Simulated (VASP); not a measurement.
Crystal: CeNiAsO.

```
Ce As Ni O
1.0
     4.01454    0.00000    0.00000
     0.00000    4.01454    0.00000
     0.00000    0.00000    7.90723
Ce As Ni O
2 2 2 2
Direct
  0.50000 0.00000 0.15474
  0.00000 0.50000 0.84526
  0.50000 0.00000 0.64863
  0.00000 0.50000 0.35137
  0.50000 0.50000 0.50000
  0.00000 0.00000 0.50000
  0.50000 0.50000 0.00000
  0.00000 0.00000 0.00000
```

The cell is a database's computed one.

```yaml
Program: VASP 6.6.1
Task: relaxation of cell and atoms
Functional: RPBE
Potentials_or_basis: VASP PAW PBE potentials, release 64 (Ce, As, Ni, O)
Cutoff: 600 eV
k_mesh: 5 × 5 × 3
Occupations: fermi-dirac, width 0.05 eV
Spin: collinear spin, ferromagnetic start
Starting_moments: "[1.0, 1.0, 0.0, 0.0, 1.0, 1.0, 0.0, 0.0] μB"
```

At the start: pressure 4.4 GPa; volume 15.93 Å³/atom.

Problem. How do energy, volume and symmetry change on relaxing?

Solution. Over 16 steps the energy falls by 10.1 meV/atom and the volume is 16.49 Å³/atom (+3.5 %); space group P4/nmm (No. 129, to 0.05 Å); moment 0.00 μB per cell.

The path:
```
step  energy change (eV)  largest force (eV/Å)  pressure (GPa)  volume (Å³)
   1              0.0000                0.5913            4.37       127.44
   2             -0.0139                0.6041           -3.72       135.61
   3             -0.0644                0.3234           -0.17       131.66
   4             -0.0744                0.1237           -0.09       131.82
   5             -0.0778                0.0749            0.00       131.97
   6             -0.0796                0.0384           -0.06       132.00
   7             -0.0807                0.0224           -0.16       132.05
   8             -0.0807                0.0263           -0.17       132.06
   9             -0.0805                0.0291            0.31       131.59
  10             -0.0808                0.0105            0.02       131.87
  11             -0.0808                0.0107            0.06       131.87
  12             -0.0808                0.0185           -0.07       131.96
  13             -0.0808                0.0127           -0.03       131.89
  14             -0.0808                0.0113           -0.04       131.88
  15             -0.0808                0.0110            0.00       131.87
  16             -0.0808                0.0060            0.03       131.89
```

Final structure:
```yaml
crystal:
  lattice:
    - [4.03518, 0.00000, 0.00000]
    - [0.00000, 4.03518, 0.00000]
    - [0.00000, 0.00000, 8.10011]
  atoms:
    - { symbol: Ce, position: [0.50000, 0.00000, 0.15173] }
    - { symbol: Ce, position: [0.00000, 0.50000, 0.84827] }
    - { symbol: As, position: [0.50000, 0.00000, 0.65380] }
    - { symbol: As, position: [0.00000, 0.50000, 0.34620] }
    - { symbol: Ni, position: [0.50000, 0.50000, 0.50000] }
    - { symbol: Ni, position: [0.00000, 0.00000, 0.50000] }
    - { symbol: O, position: [0.50000, 0.50000, 0.00000] }
    - { symbol: O, position: [0.00000, 0.00000, 0.00000] }
```

Caveat: the magnetic or orbital state may not be the lowest; the PAW data sets were made with another functional, which shifts forces and pressure a little; without U or exact exchange the f levels are misplaced, which can close gaps and shift moments and volumes.

Timing: the RPBE cell relaxation behind this (8 atoms in its input) took 19 min on one MPI rank of Intel Xeon 6975P-C (Granite Rapids). Command: `mpirun -np 1 vasp_std > vasp.out`. The host was shared with other jobs, which can slow a run.
